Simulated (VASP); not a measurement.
# BaLiF3 (Pm-3m) in VASP: a series of runs

Aim: see how the results for BaLiF3 move with the level of theory and the settings. Levels: LDA, RPBE+D3. Tasks: single point.

Program: VASP 6.6.1. These are calculated values, not measurements. Logs are shortened: lines on timing, memory, paths and dates and some standing lists are left out, and cuts for length are marked.

### 1 Starting point

The structure is cubic, space group Pm-3m (No. 221). Conventional cell: a = 3.989 Å, b = 3.989 Å, c = 3.989 Å, α = 90.00°, β = 90.00°, γ = 90.00°. Ba (site symmetry m-3m) has 12 F at 2.82 Å as nearest neighbours. Around F (site symmetry 4/mmm) lie 2 Li at 1.99 Å. Li (site symmetry m-3m) is surrounded by 6 F at 1.99 Å.

The cell comes from a database or a generator and needn't be the stable form of this composition.

### 2 Single point, LDA

Input file INCAR:

```
SYSTEM = BaLiF3
PREC     = Accurate       ! precision mode
ENCUT    = 520            ! plane-wave cutoff, eV
EDIFF    = 1E-6           ! SCF threshold, eV
ISMEAR   = 0              ! smearing method
SIGMA    = 0.05           ! smearing width, eV
LREAL    = .False.        ! projectors in reciprocal space
LASPH    = .True.         ! aspherical terms in the spheres
NELM     = 80             ! most SCF steps
ALGO     = Normal         ! electronic algorithm
ISIF     = 2              ! what is computed and relaxed
LWAVE    = .False.        ! write WAVECAR
LCHARG   = .False.        ! write CHGCAR
```

Input file KPOINTS:

```
Automatic mesh
0
Gamma
  7 7 7
  0 0 0
```

Input file POSCAR:

```
BaLiF3
1.0
    3.9885816400      0.0000000000      0.0000000000
    0.0000000000      3.9885816400      0.0000000000
    0.0000000000      0.0000000000      3.9885816400
Ba F Li
1 3 1
Direct
    0.0000000000      0.0000000000      0.0000000000
    0.5000000000      0.0000000000      0.5000000000
    0.5000000000      0.5000000000      0.0000000000
    0.0000000000      0.5000000000      0.5000000000
    0.5000000000      0.5000000000      0.5000000000
```

Potentials or basis: VASP PAW LDA potentials, release 64 (Ba_sv, F, Li_sv).

On the command line:

```sh
> cat potpaw_LDA.64/Ba_sv/POTCAR potpaw_LDA.64/F/POTCAR potpaw_LDA.64/Li_sv/POTCAR > POTCAR
> mpirun -np 1 vasp_std > vasp.out
```

OUTCAR:

```text
SYSTEM = BaLiF3
   PREC = Accurate
   ENCUT = 520
   EDIFF = 1E-6
   ISMEAR = 0
   LREAL = .False.
   LASPH = .True.
   NELM = 80
   ISIF = 2

 ion  position               nearest neighbor table
   1  0.000  0.000  0.000-   2 2.82   3 2.82   4 2.82   2 2.82   4 2.82   3 2.82   4 2.82   4 2.82
                             2 2.82   3 2.82   2 2.82   3 2.82   5 3.45   5 3.45   5 3.45   5 3.45
   2  0.500  0.000  0.500-   5 1.99   5 1.99   1 2.82   1 2.82   1 2.82   1 2.82
   3  0.500  0.500  0.000-   5 1.99   5 1.99   1 2.82   1 2.82   1 2.82   1 2.82
   4  0.000  0.500  0.500-   5 1.99   5 1.99   1 2.82   1 2.82   1 2.82   1 2.82
   5  0.500  0.500  0.500-   2 1.99   3 1.99   4 1.99   3 1.99   2 1.99   4 1.99   1 3.45   1 3.45
                             1 3.45   1 3.45   1 3.45   1 3.45   1 3.45   1 3.45

  LATTYP: Found a simple cubic cell.
 ALAT       =     3.9885816400

  Lattice vectors:

 A1 = (   3.9885816400,   0.0000000000,   0.0000000000)
 A2 = (   0.0000000000,   3.9885816400,   0.0000000000)
 A3 = (   0.0000000000,   0.0000000000,   3.9885816400)

Analysis of symmetry for initial positions (statically):
=====================================================================
 Subroutine PRICEL returns:
 Original cell was already a primitive cell.

 Routine SETGRP: Setting up the symmetry group for a
 simple cubic supercell.

 Subroutine GETGRP returns: Found 48 space group operations
 (whereof 48 operations were pure point group operations)
 out of a pool of 48 trial point group operations.

The static configuration has the point symmetry O_h .

Analysis of symmetry for dynamics (positions and initial velocities):
=====================================================================
 Subroutine PRICEL returns:
 Original cell was already a primitive cell.

 Routine SETGRP: Setting up the symmetry group for a
 simple cubic supercell.

 Subroutine GETGRP returns: Found 48 space group operations
 (whereof 48 operations were pure point group operations)
 out of a pool of 48 trial point group operations.

The dynamic configuration has the point symmetry O_h .

 Subroutine INISYM returns: Found 48 space group operations
 (whereof 48 operations are pure point group operations),
 and found     1 'primitive' translations

----------------------------------------------------------------------------------------

                                     Primitive cell

  volume of cell :      63.4535

  direct lattice vectors                    reciprocal lattice vectors
     3.988581640  0.000000000  0.000000000     0.250715691  0.000000000  0.000000000
     0.000000000  3.988581640  0.000000000     0.000000000  0.250715691  0.000000000
     0.000000000  0.000000000  3.988581640     0.000000000  0.000000000  0.250715691

  length of vectors
     3.988581640  3.988581640  3.988581640     0.250715691  0.250715691  0.250715691

  position of ions in fractional coordinates (direct lattice)
     0.000000000  0.000000000  0.000000000
     0.500000000  0.000000000  0.500000000
     0.500000000  0.500000000  0.000000000
     0.000000000  0.500000000  0.500000000
     0.500000000  0.500000000  0.500000000

  ion indices of the primitive-cell ions
   primitive index   ion index
                 1           1
                 2           2
                 3           3
                 4           4
                 5           5

----------------------------------------------------------------------------------------

 KPOINTS: Automatic mesh

Automatic generation of k-mesh.
 Grid dimensions read from file:
 generate k-points for:    7    7    7

 Generating k-lattice:

  Cartesian coordinates                     Fractional coordinates (reciprocal lattice)
     0.035816527  0.000000000  0.000000000     0.142857143  0.000000000  0.000000000
     0.000000000  0.035816527  0.000000000     0.000000000  0.142857143  0.000000000
     0.000000000  0.000000000  0.035816527     0.000000000  0.000000000  0.142857143

  Length of vectors
     0.035816527  0.035816527  0.035816527

  Shift w.r.t. Gamma in fractional coordinates (k-lattice)
     0.000000000  0.000000000  0.000000000

 Subroutine IBZKPT returns following result:
 ===========================================

 Found     20 irreducible k-points:

 Following reciprocal coordinates:
            Coordinates               Weight
  0.000000  0.000000  0.000000      1.000000
  0.142857  0.000000  0.000000      6.000000
  0.285714  0.000000  0.000000      6.000000
  0.428571  0.000000  0.000000      6.000000
  0.142857  0.142857  0.000000     12.000000
  0.285714  0.142857  0.000000     24.000000
[... 12 lines left out ...]
  0.428571  0.428571  0.285714     24.000000
  0.428571  0.428571  0.428571      8.000000
   k-points           NKPTS =     20   k-points in BZ     NKDIM =     20   number of bands    NBANDS=     21
   number of dos      NEDOS =    301   number of ions     NIONS =      5
   total plane-waves  NPLWV =  27000
   dimension x,y,z NGX =    30 NGY =   30 NGZ =   30
   dimension x,y,z NGXF=    60 NGYF=   60 NGZF=   60
   ions per type =               1   3   1
   NGX,Y,Z   is equivalent  to a cutoff of  12.50, 12.50, 12.50 a.u.
   NGXF,Y,Z  is equivalent  to a cutoff of  25.01, 25.01, 25.01 a.u.
 SYSTEM =  BaLiF3
   PREC   = accura    normal or accurate (medium, high low for compatibility)
   ISTART =      0    job   : 0-new  1-cont  2-samecut
   ICHARG =      2    charge: 1-file 2-atom 10-const
   ISPIN  =      1    spin polarized calculation?
   LNONCOLLINEAR =      F non collinear calculations
   LSORBIT =      F    spin-orbit coupling
   LASPH  =      T    aspherical Exc in radial PAW
   ENCUT  =  520.0 eV  38.22 Ry    6.18 a.u.   7.42  7.42  7.42*2*pi/ulx,y,z
   NELM   =     80;   NELMIN=  2; NELMDL= -5     # of ELM steps
   EDIFF  = 0.1E-05   stopping-criterion for ELM
   LREAL  =      F    real-space projection
   EDIFFG = 0.1E-04   stopping-criterion for IOM
   NSW    =      0    number of steps for IOM
   IBRION =     -1    ionic relax: 0-MD 1-quasi-New 2-CG
   NFREE  =      0    steps in history (QN), initial steepest desc. (CG)
   ISIF   =      2    stress and relaxation
   ISYM   =      2    0-nonsym 1-usesym 2-fastsym
   POTIM  = 0.5000    time-step for ionic-motion
   TEBEG  =    0.0;   TEEND  =   0.0 temperature during run
   PSTRESS=    0.0 pullay stress
   NELECT =      34.0000    total number of electrons
   NUPDOWN=      -1.0000    fix difference up-down
   EMIN   =  10.00;   EMAX   =-10.00  energy-range for DOS
   EFERMI =   0.00;   METHOD = LEGACY
   ISMEAR =     0;   SIGMA  =   0.05  broadening in eV -4-tet -1-fermi 0-gaus
   EFERMI_NEDOS =   21; number of points for ismear=-14 and -15
   IALGO  =     38    algorithm
   IMIX   =      4    mixing-type and parameters
     AMIX     =   0.40;   BMIX     =  1.00
     AMIX_MAG =   1.60;   BMIX_MAG =  1.00
  volume/ion in A,a.u.               =      12.69        85.64
  Fermi-wavevector in a.u.,A,eV,Ry     =   1.329687  2.512743 24.056007  1.768067
  Thomas-Fermi vector in A             =   2.458830
   LORBIT       =      0    0 simple, 1 ext, 2 COOP (PROOUT), +10 PAW based schemes
   GGA     = CA    functional components
   LHFCALC =     F    Hartree Fock is set to
   AEXX    =    0.0000 exact exchange contribution
   IVDW    =     0    specifies the selected vdW correction
   LEPSILON=     F    determine dielectric tensor
   LRPA    =     F    only Hartree local field effects (RPA)
 non-spin polarized calculation
 Gauss-broadening in eV      SIGMA  =   0.05
  energy-cutoff  :      520.00
  volume of cell :       63.45
 maximum number of plane-waves:      1743
 NGX is ok and might be reduce to    30
   NGX = 15   NGY = 15   NGZ = 15

 number of electron      33.9999948 magnetization

 Free energy of the ion-electron system (eV)
  ---------------------------------------------------
  ext. energy  EPLUGINS =         0.00000000
  ---------------------------------------------------
  free energy    TOTEN  =       -29.22273194 eV

  energy without entropy =      -29.22273194  energy(sigma->0) =      -29.22273194

 E-fermi :  -0.6010     XC(G=0): -10.7345

 val. band max:       -0.8555613972   @ k =   0.0000   0.0000   0.0000
 cond. band min:       5.6183792234   @ k =   0.0000   0.0000   0.0000
 fundamental gap:      6.4739406206
 Fermi energy:        -0.6009667907

 k-point     1 :       0.0000    0.0000    0.0000
  band No.  band energies     occupation
      1     -40.4895      2.00000
      2     -24.2572      2.00000
      3     -20.0724      2.00000
      4     -19.6725      2.00000
      5     -19.6725      2.00000
      6      -9.2846      2.00000
[... 13 lines left out ...]
     20       7.0181      0.00000
     21       8.9315      0.00000

 k-point     2 :       0.1429    0.0000    0.0000
  band No.  band energies     occupation
      1     -40.4892      2.00000
      2     -24.2289      2.00000
      3     -20.0916      2.00000
      4     -19.7125      2.00000
      5     -19.6693      2.00000
      6      -9.2741      2.00000
[... 13 lines left out ...]
     20       7.4556      0.00000
     21       9.0079      0.00000

 k-point     3 :       0.2857    0.0000    0.0000
  band No.  band energies     occupation
      1     -40.4884      2.00000
      2     -24.1632      2.00000
      3     -20.1466      2.00000
      4     -19.7921      2.00000
      5     -19.6626      2.00000
      6      -9.2512      2.00000
[... 13 lines left out ...]
     20       8.7732      0.00000
     21       9.1870      0.00000
[... 361 lines left out ...]
 k-point    19 :       0.4286    0.4286    0.2857
  band No.  band energies     occupation
      1     -40.4853      2.00000
      2     -23.9569      2.00000
      3     -19.9990      2.00000
      4     -19.9388      2.00000
      5     -19.8865      2.00000
      6      -9.7506      2.00000
[... 13 lines left out ...]
     20       7.9445      0.00000
     21       9.4590      0.00000

 k-point    20 :       0.4286    0.4286    0.4286
  band No.  band energies     occupation
      1     -40.4847      2.00000
      2     -23.9330      2.00000
      3     -19.9636      2.00000
      4     -19.9231      2.00000
      5     -19.9231      2.00000
      6      -9.8636      2.00000
[... 13 lines left out ...]
     20       7.2786      0.00000
     21      10.7071      0.00000

------------------------ aborting loop because EDIFF is reached ----------------------------------------

  FORCE on cell =-STRESS in cart. coord.  units (eV):
  Direction    XX          YY          ZZ          XY          YZ          ZX
  --------------------------------------------------------------------------------------
  -------------------------------------------------------------------------------------
  Total       -2.0030714     -2.0030714     -2.0030714     -0.0000000     -0.0000000     -0.0000000
  in kB      -50.5768229    -50.5768229    -50.5768229     -0.0000000     -0.0000000     -0.0000000
  external PRESSURE =     -50.5768229 kB  Pullay stress =       0.0000000 kB

 VOLUME and BASIS-vectors are now :
 -----------------------------------------------------------------------------
  energy-cutoff  :      520.00
  volume of cell :       63.45
      direct lattice vectors                 reciprocal lattice vectors
     3.988581640  0.000000000  0.000000000     0.250715691  0.000000000  0.000000000
     0.000000000  3.988581640  0.000000000     0.000000000  0.250715691  0.000000000
     0.000000000  0.000000000  3.988581640     0.000000000  0.000000000  0.250715691

 POSITION                                       TOTAL-FORCE (eV/Angst)
 -----------------------------------------------------------------------------------
      0.00000      0.00000      0.00000         0.000000      0.000000      0.000000
      1.99429      0.00000      1.99429         0.000000      0.000000      0.000000
      1.99429      1.99429      0.00000         0.000000      0.000000      0.000000
      0.00000      1.99429      1.99429         0.000000      0.000000      0.000000
      1.99429      1.99429      1.99429         0.000000      0.000000      0.000000
 -----------------------------------------------------------------------------------
    total drift:                                0.000000      0.000000     -0.000000

  FREE ENERGIE OF THE ION-ELECTRON SYSTEM (eV)
  ---------------------------------------------------
  free  energy   TOTEN  =       -29.2227319428 eV

  energy  without entropy=      -29.2227319428  energy(sigma->0) =      -29.22273194
```

Run time: 14 s. Hardware: 1 thread of Intel Xeon Platinum 8488C (Sapphire Rapids), shared host; peak memory 0.16 GiB.

Results:

| Item | Value |
| --- | --- |
| Free energy | -29.2227 eV |
| Band gap on the k mesh | 6.47 eV, direct |

Levels at points of the mesh, in eV from the valence-band top:
```tsv
k point	band 13	band 14	band 15	band 16	band 17	band 18	band 19	band 20	band 21
(0.00, 0.00, 0.00)	-0.83	-0.83	0.00	0.00	0.00	6.47	6.47	7.87	9.79
```

Caveat: the cutoff is under 1.25 times the usual one of these potentials, so pressure, stress and relaxed cells hold a basis-set (Pulay) error; spin-orbit coupling is left out, which moves the levels of the heavy elements; an odd mesh through Γ misses points on the zone boundary, where band edges often lie. A hybrid or GW would open this gap; LDA tends to underestimate it.

### 3 Single point, LDA

Input file run.py:

```python
from ase.calculators.vasp import Vasp
from ase.dft.bandgap import bandgap
from ase.io import read

atoms = read('BaLiF3.xyz')
calc = Vasp(
    directory='calc',
    xc='lda',
    pp='LDA',
    setups='materialsproject',
    prec='Accurate',
    encut=520,
    ediff=1e-06,
    ismear=0,
    sigma=0.05,
    lreal=False,
    lasph=True,
    nelm=60,
    algo='Normal',
    isif=2,
    lwave=False,
    lcharg=False,
    kpts=[7, 7, 7],
    gamma=True,
)
atoms.calc = calc

print('energy (eV):', atoms.get_potential_energy())
print('free energy (eV):', atoms.get_potential_energy(force_consistent=True))
print('forces (eV/A):')
print(atoms.get_forces())
print('stress (eV/A^3, Voigt):', atoms.get_stress())
print('Fermi level (eV):', calc.get_fermi_level())
gap, top, bottom = bandgap(calc)
print('band gap (eV):', gap, 'from (spin, k, band)', top, 'to', bottom)
```

Input file BaLiF3.xyz:

```xyz
5
Lattice="3.9885816400 0.0000000000 0.0000000000 0.0000000000 3.9885816400 0.0000000000 0.0000000000 0.0000000000 3.9885816400" Properties=species:S:1:pos:R:3 pbc="T T T"
Ba     0.0000000000      0.0000000000      0.0000000000
F      1.9942908200      0.0000000000      1.9942908200
F      1.9942908200      1.9942908200      0.0000000000
F      0.0000000000      1.9942908200      1.9942908200
Li     1.9942908200      1.9942908200      1.9942908200
```

Potentials or basis: VASP PAW LDA potentials, release 64 (Ba_sv, F, Li_sv).

On the command line:

```sh
> python run.py
```

It took 16 s on 1 thread of Intel Xeon Platinum 8488C (Sapphire Rapids), shared host; peak memory 0.16 GiB.

The run converged. Its results:

```yaml
Free_energy: -29.2227 eV
Band_gap_on_the_k_mesh: 6.47 eV, direct
```

Levels at points of the mesh, in eV from the valence-band top:
```tsv
k point	band 13	band 14	band 15	band 16	band 17	band 18	band 19	band 20	band 21
(0.00, 0.00, 0.00)	-0.83	-0.83	0.00	0.00	0.00	6.47	6.47	7.87	9.79
```

Caveat: the cutoff is under 1.25 times the usual one of these potentials, so pressure, stress and relaxed cells hold a basis-set (Pulay) error; spin-orbit coupling is left out, which moves the levels of the heavy elements; an odd mesh through Γ misses points on the zone boundary, where band edges often lie.

### 4 Single point, RPBE+D3, spin-orbit coupling, no magnetisation

run.py: that of step 3 with these lines changed.

```diff
@@ -4,8 +4,8 @@
 
-atoms = read('BaLiF3.xyz')
+atoms = read('BaLiF3.cif', primitive_cell=True, subtrans_included=False)
 calc = Vasp(
     directory='calc',
-    xc='lda',
-    pp='LDA',
-    setups='materialsproject',
+    xc='rpbe',
+    pp='PBE',
+    setups='recommended',
     prec='Accurate',
@@ -13,7 +13,7 @@
     ediff=1e-06,
-    ismear=0,
-    sigma=0.05,
+    ismear=-1,
+    sigma=0.1,
     lreal=False,
     lasph=True,
-    nelm=60,
+    nelm=80,
     algo='Normal',
@@ -21,5 +21,11 @@
     lwave=False,
-    lcharg=False,
-    kpts=[7, 7, 7],
+    lcharg=True,
+    lorbit=11,
+    lsorbit=True,
+    gga_compat=False,
+    ivdw=11,
+    lvhar=True,
+    kpts=[2, 2, 2],
     gamma=True,
+    nbands=49,
 )
```

Input file BaLiF3.cif:

```cif
data_BaLiF3
_cell_length_a 3.98858164
_cell_length_b 3.98858164
_cell_length_c 3.98858164
_cell_angle_alpha 90.00000000
_cell_angle_beta 90.00000000
_cell_angle_gamma 90.00000000
_space_group_name_H-M_alt 'Pm-3m'
_space_group_name_Hall '-P 4 2 3'
_space_group_IT_number 221
loop_
_space_group_symop_operation_xyz
'x,y,z'
'-x,-y,-z'
'-y,x,z'
'y,-x,-z'
'-x,-y,z'
'x,y,-z'
'y,-x,z'
'-y,x,-z'
'x,-y,-z'
'-x,y,z'
'-y,-x,-z'
'y,x,z'
'-x,y,-z'
'x,-y,z'
'y,x,-z'
'-y,-x,z'
'z,x,y'
'-z,-x,-y'
'z,-y,x'
'-z,y,-x'
'z,-x,-y'
'-z,x,y'
'z,y,-x'
'-z,-y,x'
'-z,x,-y'
'z,-x,y'
'-z,-y,-x'
'z,y,x'
'-z,-x,y'
'z,x,-y'
'-z,y,x'
'z,-y,-x'
'y,z,x'
'-y,-z,-x'
'x,z,-y'
'-x,-z,y'
'-y,z,-x'
'y,-z,x'
'-x,z,y'
'x,-z,-y'
'-y,-z,x'
'y,z,-x'
'-x,-z,-y'
'x,z,y'
'y,-z,-x'
'-y,z,x'
'x,-z,y'
'-x,z,-y'
loop_
_atom_site_label
_atom_site_type_symbol
_atom_site_symmetry_multiplicity
_atom_site_Wyckoff_symbol
_atom_site_fract_x
_atom_site_fract_y
_atom_site_fract_z
_atom_site_occupancy
Ba1 Ba 1 a 0.0000000000 0.0000000000 0.0000000000 1
F1 F 3 c 0.5000000000 0.0000000000 0.5000000000 1
Li1 Li 1 b 0.5000000000 0.5000000000 0.5000000000 1
```

Potentials or basis: VASP PAW PBE potentials, release 64 (Ba_sv, F, Li_sv).

On the command line:

```sh
> python run.py
```

It took 29 s on 1 thread of Intel Xeon Platinum 8488C (Sapphire Rapids), shared host; peak memory 0.28 GiB.

The run converged, but some of its settings lie outside the range that counts as converged (typed here: k = 2 × 2 × 2), so its numbers aren't taken as properties of the crystal.

What came out:

- Free energy: -26.3045 eV
- Valence electrons inside the program's atomic spheres: Ba 7.88; F 6.14; Li 2.06
- Dispersion energy per atom: -0.187 eV

Caveat: the k mesh is coarse (spacing up to 0.79 Å⁻¹), so the values aren't converged; the cutoff is under 1.25 times the usual one of these potentials, so pressure, stress and relaxed cells hold a basis-set (Pulay) error; the PAW data sets were made with another functional, which shifts forces and pressure a little.
